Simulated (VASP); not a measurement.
A run of VASP 6.6.1:

File INCAR:

```
SYSTEM = Li
  ALGO = Normal
  EDIFF = 1E-6
  ENCUT = 520
  GGA = VW
  ISIF = 2
  ISMEAR = -1
  LASPH = .TRUE.
  LCHARG = .FALSE.
  LREAL = .FALSE.
  LWAVE = .FALSE.
  NBANDS = 8
  NELM = 80
  PREC = Accurate
  SIGMA = 0.1
```

KPOINTS

```
k-points
0
G
  10 10 10
  0 0 0
```

File POSCAR:

```
Li
1.0
    0.0000000000      2.1722395951      2.1722395951
    2.1722395951      0.0000000000      2.1722395951
    2.1722395951      2.1722395951      0.0000000000
Li
1
Direct
    0.0000000000      0.0000000000      0.0000000000
```

Potentials or basis: VASP PAW PBE potentials, release 64 (Li_sv).

Run with:

```bash
$ cat potpaw_PBE.64/Li_sv/POTCAR > POTCAR
$ mpirun -np 1 vasp_std > vasp.out
```

Hardware: 1 thread of AMD EPYC 7R13 Processor (Zen 3), with other jobs on the host.

**Question.** How long does it take, and how much memory?

**Answer.** Run time: 4.6 s on 1 thread of AMD EPYC 7R13 Processor (Zen 3), on a shared host, peak memory 0.09 GiB. Counts: scf iterations 9, k points 47.
